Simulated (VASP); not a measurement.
# TaRu (P4/mmm) in VASP: a series of runs

TaRu is run at these levels: r2SCAN; tasks: single point.

Everything below comes from runs of VASP 6.6.1. Logs are shortened: lines on timing, memory, paths and dates and some standing lists are left out, and cuts for length are marked.

### 1 The cell of the first run

Symmetry: P4/mmm, No. 123, tetragonal system. The conventional cell has a = 2.932 Å, b = 2.932 Å, c = 3.314 Å, α = 90.00°, β = 90.00°, γ = 90.00°. Within 3.5 Å of Ta (site symmetry 4/mmm) lie 8 Ru at 2.65 Å and 6 Ta at 2.93 to 3.31 Å. Ru (site symmetry 4/mmm) has 8 Ta at 2.65 Å and 6 Ru at 2.93 to 3.31 Å within 3.5 Å.

### 2 Single point, r2SCAN (strain -0.080 along x and y, +0.040 along z)

Input file POSCAR:

```
TaRu
1.0
    2.9320400000      0.0000000000      0.0000000000
    0.0000000000      2.9320400000      0.0000000000
    0.0000000000      0.0000000000      3.3144800000
Ta Ru
1 1
Direct
    0.5000000000      0.5000000000      0.5000000000
    0.0000000000      0.0000000000      0.0000000000
```

Input file INCAR.step1:

```
PREC = Accurate
ENCUT = 550
ISMEAR = 0
SIGMA = 0.15
LREAL = F
LASPH = T
NELM = 120
NBANDS = 20
GGA = PE
ALGO = Normal
EDIFF = 1E-5
LWAVE = T
LCHARG = F
GGA_COMPAT = F
```

Input file INCAR.step2:

```
PREC = Accurate
ENCUT = 550
EDIFF = 1E-6
ISMEAR = 0
SIGMA = 0.15
LREAL = F
LASPH = T
NELM = 120
ALGO = Normal
ISIF = 2
LWAVE = F
LCHARG = T
METAGGA = R2SCAN
LMIXTAU = T
LELF = T
LVHAR = T
NBANDS = 20
ISTART = 1
GGA_COMPAT = F
```

Input file KPOINTS:

```
regular mesh
0
Gamma
  16 16 16
```

Potentials or basis: VASP PAW PBE potentials, release 64 (Ta_pv, Ru_pv).

The run is started by

```sh
cat potpaw_PBE.64/Ta_pv/POTCAR potpaw_PBE.64/Ru_pv/POTCAR > POTCAR
cp INCAR.step1 INCAR
mpirun -np 1 vasp_std > vasp.out
cp INCAR.step2 INCAR
mpirun -np 1 vasp_std > vasp.out
```

OUTCAR:

```text
PREC = Accurate
   ENCUT = 550
   EDIFF = 1E-6
   ISMEAR = 0
   LREAL = F
   LASPH = T
   NELM = 120
   ISIF = 2
   METAGGA = R2SCAN
   ISTART = 1

 ion  position               nearest neighbor table
   1  0.500  0.500  0.500-   2 2.65   2 2.65   2 2.65   2 2.65   2 2.65   2 2.65   2 2.65   2 2.65

   2  0.000  0.000  0.000-   1 2.65   1 2.65   1 2.65   1 2.65   1 2.65   1 2.65   1 2.65   1 2.65

  LATTYP: Found a simple tetragonal cell.
 ALAT       =     2.9320400000
 C/A-ratio  =     1.1304347826

  Lattice vectors:

 A1 = (   2.9320400000,   0.0000000000,   0.0000000000)
 A2 = (   0.0000000000,   2.9320400000,   0.0000000000)
 A3 = (   0.0000000000,   0.0000000000,   3.3144800000)

Analysis of symmetry for initial positions (statically):
=====================================================================
 Subroutine PRICEL returns:
 Original cell was already a primitive cell.

 Routine SETGRP: Setting up the symmetry group for a
 simple tetragonal supercell.

 Subroutine GETGRP returns: Found 16 space group operations
 (whereof 16 operations were pure point group operations)
 out of a pool of 16 trial point group operations.

The static configuration has the point symmetry D_4h.

Analysis of symmetry for dynamics (positions and initial velocities):
=====================================================================
 Subroutine PRICEL returns:
 Original cell was already a primitive cell.

 Routine SETGRP: Setting up the symmetry group for a
 simple tetragonal supercell.

 Subroutine GETGRP returns: Found 16 space group operations
 (whereof 16 operations were pure point group operations)
 out of a pool of 16 trial point group operations.

The dynamic configuration has the point symmetry D_4h.

 Subroutine INISYM returns: Found 16 space group operations
 (whereof 16 operations are pure point group operations),
 and found     1 'primitive' translations

----------------------------------------------------------------------------------------

                                     Primitive cell

  volume of cell :      28.4941

  direct lattice vectors                    reciprocal lattice vectors
     2.932040000  0.000000000  0.000000000     0.341059467  0.000000000  0.000000000
     0.000000000  2.932040000  0.000000000     0.000000000  0.341059467  0.000000000
     0.000000000  0.000000000  3.314480000     0.000000000  0.000000000  0.301706452

  length of vectors
     2.932040000  2.932040000  3.314480000     0.341059467  0.341059467  0.301706452

  position of ions in fractional coordinates (direct lattice)
     0.500000000  0.500000000  0.500000000
     0.000000000  0.000000000  0.000000000

  ion indices of the primitive-cell ions
   primitive index   ion index
                 1           1
                 2           2

----------------------------------------------------------------------------------------

 KPOINTS: regular mesh

Automatic generation of k-mesh.
 Grid dimensions read from file:
 generate k-points for:   16   16   16

 Generating k-lattice:

  Cartesian coordinates                     Fractional coordinates (reciprocal lattice)
     0.021316217  0.000000000  0.000000000     0.062500000  0.000000000  0.000000000
     0.000000000  0.021316217  0.000000000     0.000000000  0.062500000  0.000000000
     0.000000000  0.000000000  0.018856653     0.000000000  0.000000000  0.062500000

  Length of vectors
     0.021316217  0.021316217  0.018856653

  Shift w.r.t. Gamma in fractional coordinates (k-lattice)
     0.000000000  0.000000000  0.000000000

 Subroutine IBZKPT returns following result:
 ===========================================

 Found    405 irreducible k-points:

 Following reciprocal coordinates:
            Coordinates               Weight
  0.000000  0.000000  0.000000      1.000000
  0.062500  0.000000  0.000000      4.000000
  0.125000  0.000000  0.000000      4.000000
  0.187500  0.000000  0.000000      4.000000
  0.250000  0.000000  0.000000      4.000000
  0.312500  0.000000  0.000000      4.000000
[... 16 lines left out ...]
  0.437500  0.125000  0.000000      8.000000
  0.500000  0.125000  0.000000      4.000000
 [... further k-points ...]
   k-points           NKPTS =    405   k-points in BZ     NKDIM =    405   number of bands    NBANDS=     20
   number of dos      NEDOS =    301   number of ions     NIONS =      2
   total plane-waves  NPLWV =  16128
   dimension x,y,z NGX =    24 NGY =   24 NGZ =   28
   dimension x,y,z NGXF=    48 NGYF=   48 NGZF=   56
   ions per type =               1   1
   NGX,Y,Z   is equivalent  to a cutoff of  13.61, 13.61, 14.04 a.u.
   NGXF,Y,Z  is equivalent  to a cutoff of  27.22, 27.22, 28.09 a.u.
 SYSTEM =  unknown system
   PREC   = accura    normal or accurate (medium, high low for compatibility)
   ISTART =      1    job   : 0-new  1-cont  2-samecut
   ICHARG =      0    charge: 1-file 2-atom 10-const
   ISPIN  =      1    spin polarized calculation?
   LNONCOLLINEAR =      F non collinear calculations
   LSORBIT =      F    spin-orbit coupling
   LASPH  =      T    aspherical Exc in radial PAW
   ENCUT  =  550.0 eV  40.42 Ry    6.36 a.u.   5.61  5.61  6.34*2*pi/ulx,y,z
   NELM   =    120;   NELMIN=  2; NELMDL=  0     # of ELM steps
   EDIFF  = 0.1E-05   stopping-criterion for ELM
   LREAL  =      F    real-space projection
   EDIFFG = 0.1E-04   stopping-criterion for IOM
   NSW    =      0    number of steps for IOM
   IBRION =     -1    ionic relax: 0-MD 1-quasi-New 2-CG
   NFREE  =      0    steps in history (QN), initial steepest desc. (CG)
   ISIF   =      2    stress and relaxation
   ISYM   =      2    0-nonsym 1-usesym 2-fastsym
   POTIM  = 0.5000    time-step for ionic-motion
   TEBEG  =    0.0;   TEEND  =   0.0 temperature during run
   PSTRESS=    0.0 pullay stress
   NELECT =      25.0000    total number of electrons
   NUPDOWN=      -1.0000    fix difference up-down
   EMIN   =  10.00;   EMAX   =-10.00  energy-range for DOS
   EFERMI =   0.00;   METHOD = LEGACY
   ISMEAR =     0;   SIGMA  =   0.15  broadening in eV -4-tet -1-fermi 0-gaus
   EFERMI_NEDOS =   21; number of points for ismear=-14 and -15
   IALGO  =     38    algorithm
   IMIX   =      4    mixing-type and parameters
     AMIX     =   0.40;   BMIX     =  1.00
     AMIX_MAG =   1.60;   BMIX_MAG =  1.00
  volume/ion in A,a.u.               =      14.25        96.14
  Fermi-wavevector in a.u.,A,eV,Ry     =   1.567243  2.961661 33.419334  2.456252
  Thomas-Fermi vector in A             =   2.669452
   LORBIT       =      0    0 simple, 1 ext, 2 COOP (PROOUT), +10 PAW based schemes
   METAGGA = R2SCAN    functional components
   LHFCALC =     F    Hartree Fock is set to
   AEXX    =    0.0000 exact exchange contribution
   IVDW    =     0    specifies the selected vdW correction
   LEPSILON=     F    determine dielectric tensor
   LRPA    =     F    only Hartree local field effects (RPA)
 non-spin polarized calculation
 Gauss-broadening in eV      SIGMA  =   0.15
  energy-cutoff  :      550.00
  volume of cell :       28.49
 maximum number of plane-waves:       852
 NGX is ok and might be reduce to    24
   NGX = 11   NGY = 11   NGZ = 13

 number of electron      25.0000000 magnetization

 Free energy of the ion-electron system (eV)
  ---------------------------------------------------
  ext. energy  EPLUGINS =         0.00000000
  ---------------------------------------------------
  free energy    TOTEN  =       -74.40716572 eV

  energy without entropy =      -74.38738827  energy(sigma->0) =      -74.39727699

 E-fermi :  10.6384     XC(G=0): -15.1569

 val. band max:       10.6348318757   @ k =   0.4375   0.0000   0.2500
 cond. band min:      10.6431304540   @ k =   0.4375   0.2500   0.3750
 fundamental gap:      0.0082985783
 Fermi energy:        10.6383876118

 k-point     1 :       0.0000    0.0000    0.0000
  band No.  band energies     occupation
      1     -33.9237      2.00000
      2     -33.7851      2.00000
      3     -33.7851      2.00000
      4     -25.2779      2.00000
      5     -25.0665      2.00000
      6     -25.0665      2.00000
[... 12 lines left out ...]
     19      19.4116      0.00000
     20      21.5284      0.00000

 k-point     2 :       0.0625    0.0000    0.0000
  band No.  band energies     occupation
      1     -33.9215      2.00000
      2     -33.7952      2.00000
      3     -33.7836      2.00000
      4     -25.2783      2.00000
      5     -25.0967      2.00000
      6     -25.0656      2.00000
[... 12 lines left out ...]
     19      19.4115      0.00000
     20      21.1771      0.00000

 k-point     3 :       0.1250    0.0000    0.0000
  band No.  band energies     occupation
      1     -33.9152      2.00000
      2     -33.8236      2.00000
      3     -33.7793      2.00000
      4     -25.2793      2.00000
      5     -25.1819      2.00000
      6     -25.0631      2.00000
[... 12 lines left out ...]
     19      20.2240      0.00000
     20      20.3051      0.00000

 k-point     4 :       0.1875    0.0000    0.0000
  band No.  band energies     occupation
      1     -33.9058      2.00000
      2     -33.8660      2.00000
      3     -33.7729      2.00000
      4     -25.3074      2.00000
      5     -25.2809      2.00000
      6     -25.0593      2.00000
[... 12 lines left out ...]
     19      19.4183      0.00000
     20      21.4113      0.00000

 k-point     5 :       0.2500    0.0000    0.0000
  band No.  band energies     occupation
      1     -33.9156      2.00000
      2     -33.8946      2.00000
      3     -33.7653      2.00000
      4     -25.4526      2.00000
      5     -25.2829      2.00000
      6     -25.0548      2.00000
[... 12 lines left out ...]
     19      19.4131      0.00000
     20      21.4113      0.00000
[... 353 lines left out ...]
      6     -25.1475      2.00000
[... 12 lines left out ...]
     19      19.4128      0.00000
     20      21.4107      0.00000

 k-point    22 :       0.3750    0.1250    0.0000
  band No.  band energies     occupation
      1     -34.0067      2.00000
      2     -33.8687      2.00000
      3     -33.7960      2.00000
      4     -25.6902      2.00000
      5     -25.2760      2.00000
      6     -25.1407      2.00000
[... 12 lines left out ...]
     19      19.4123      0.00000
     20      21.4106      0.00000

 k-point    23 :       0.4375    0.1250    0.0000
  band No.  band energies     occupation
      1     -34.0349      2.00000
      2     -33.8628      2.00000
      3     -33.7926      2.00000
      4     -25.7652      2.00000
      5     -25.2757      2.00000
      6     -25.1361      2.00000
[... 12 lines left out ...]
     19      19.4121      0.00000
     20      21.4105      0.00000

 k-point    24 :       0.5000    0.1250    0.0000
  band No.  band energies     occupation
      1     -34.0448      2.00000
      2     -33.8607      2.00000
      3     -33.7914      2.00000
      4     -25.7914      2.00000
      5     -25.2755      2.00000
      6     -25.1344      2.00000
[... 12 lines left out ...]
     19      19.4120      0.00000
     20      21.4105      0.00000

 [... further k-points ...]

------------------------ aborting loop because EDIFF is reached ----------------------------------------

  FORCE on cell =-STRESS in cart. coord.  units (eV):
  Direction    XX          YY          ZZ          XY          YZ          ZX
  --------------------------------------------------------------------------------------
  -------------------------------------------------------------------------------------
  Total        6.3247680      6.3247680      5.7202195      0.0000000      0.0000000     -0.0000000
  in kB      355.6313176    355.6313176    321.6385451      0.0000000      0.0000000     -0.0000000
  external PRESSURE =     344.3003934 kB  Pullay stress =       0.0000000 kB

 VOLUME and BASIS-vectors are now :
 -----------------------------------------------------------------------------
  energy-cutoff  :      550.00
  volume of cell :       28.49
      direct lattice vectors                 reciprocal lattice vectors
     2.932040000  0.000000000  0.000000000     0.341059467  0.000000000  0.000000000
     0.000000000  2.932040000  0.000000000     0.000000000  0.341059467  0.000000000
     0.000000000  0.000000000  3.314480000     0.000000000  0.000000000  0.301706452

 POSITION                                       TOTAL-FORCE (eV/Angst)
 -----------------------------------------------------------------------------------
      1.46602      1.46602      1.65724         0.000000      0.000000      0.000000
      0.00000      0.00000      0.00000         0.000000      0.000000      0.000000
 -----------------------------------------------------------------------------------
    total drift:                                0.000000      0.000000     -0.000000

  FREE ENERGIE OF THE ION-ELECTRON SYSTEM (eV)
  ---------------------------------------------------
  free  energy   TOTEN  =       -74.4071657159 eV

  energy  without entropy=      -74.3873882702  energy(sigma->0) =      -74.39727699
```

Wall time 15 min (1 thread of AMD EPYC 9755, shared host); peak memory 0.32 GiB.

What came out:

```yaml
Free_energy: -74.4072 eV
Pressure: 34.4 GPa
Band_gap_on_the_k_mesh: zero (an odd number of electrons rules out a gap without spin polarisation)
```

Stress tensor (GPa, compression positive):
```
35.56  0.00  0.00
 0.00 35.56  0.00
 0.00  0.00 32.16
```

Caveat: the cell differs from its parent crystal (strain -0.080 along x and y, +0.040 along z); the cell stands under pressure; the PAW data sets were made with another functional, which shifts forces and pressure a little; spin-orbit coupling is left out, which moves the levels of the heavy elements.

### 3 Single point, r2SCAN (strain -0.080 along x and y, +0.080 along z)

POSCAR, as its differences from that of step 2:

```diff
@@ -4,3 +4,3 @@
     0.0000000000      2.9320400000      0.0000000000
-    0.0000000000      0.0000000000      3.3144800000
+    0.0000000000      0.0000000000      3.4419600000
 Ta Ru
```

Input file INCAR.step1:

```
PREC = Accurate ; ENCUT = 550
ISMEAR = 0 ; SIGMA = 0.15
LREAL = F ; LASPH = T
NELM = 120 ; NBANDS = 20
GGA = PE ; ALGO = Normal
EDIFF = 1E-5 ; LWAVE = T
LCHARG = F ; GGA_COMPAT = F
```

Input file INCAR.step2:

```
PREC = Accurate ; ENCUT = 550
EDIFF = 1E-6 ; ISMEAR = 0
SIGMA = 0.15 ; LREAL = F
LASPH = T ; NELM = 120
ALGO = Normal ; ISIF = 2
LWAVE = F ; LCHARG = F
METAGGA = R2SCAN ; LMIXTAU = T
NBANDS = 20 ; ISTART = 1
GGA_COMPAT = F
```

KPOINTS is that of step 2.

Potentials or basis: VASP PAW PBE potentials, release 64 (Ta_pv, Ru_pv).

The run is started by

```sh
cat potpaw_PBE.64/Ta_pv/POTCAR potpaw_PBE.64/Ru_pv/POTCAR > POTCAR
cp INCAR.step1 INCAR
mpirun -np 1 vasp_std > vasp.out
cp INCAR.step2 INCAR
mpirun -np 1 vasp_std > vasp.out
```

Run time: 14 min. Hardware: 1 thread of AMD EPYC 9755, shared host; peak memory 0.33 GiB.

The run converged. Its results:

| Property | Result |
| --- | --- |
| Free energy | -74.5622 eV |
| Pressure | 20.3 GPa |
| Band gap on the k mesh | zero (an odd number of electrons rules out a gap without spin polarisation) |

Stress tensor (GPa, compression positive):
```
23.90  0.00  0.00
 0.00 23.90  0.00
 0.00  0.00 13.24
```

Levels at points of the mesh, in eV from the Fermi level:
```csv
k point,band 8,band 9,band 10,band 11,band 12,band 13,band 14,band 15,band 16,band 17
"(0.00, 0.00, 0.00)",-6.51,-6.10,-2.51,-2.51,-1.10,0.27,2.43,5.19,5.27,5.27
"(0.50, 0.00, 0.00)",-4.49,-3.80,-3.00,-2.07,-1.98,-1.16,-1.05,0.93,2.68,2.95
"(0.50, 0.50, 0.00)",-6.52,-5.32,-5.32,0.98,2.01,2.11,2.11,4.19,5.41,5.41
"(0.00, 0.00, 0.50)",-5.29,-4.26,-2.90,-1.70,-1.70,-0.53,-0.21,1.44,1.44,2.99
"(0.50, 0.00, 0.50)",-6.21,-3.46,-3.40,-1.22,0.72,0.82,0.90,1.32,4.86,5.16
"(0.50, 0.50, 0.50)",-3.72,-3.62,-3.62,-2.59,-2.59,-0.33,1.01,4.08,6.42,8.94
```

Caveat: the cell differs from its parent crystal (strain -0.080 along x and y, +0.080 along z); the stress differs along the axes, from 13 to 24 GPa; the PAW data sets were made with another functional, which shifts forces and pressure a little; spin-orbit coupling is left out, which moves the levels of the heavy elements.

[end of part 1 of 2]
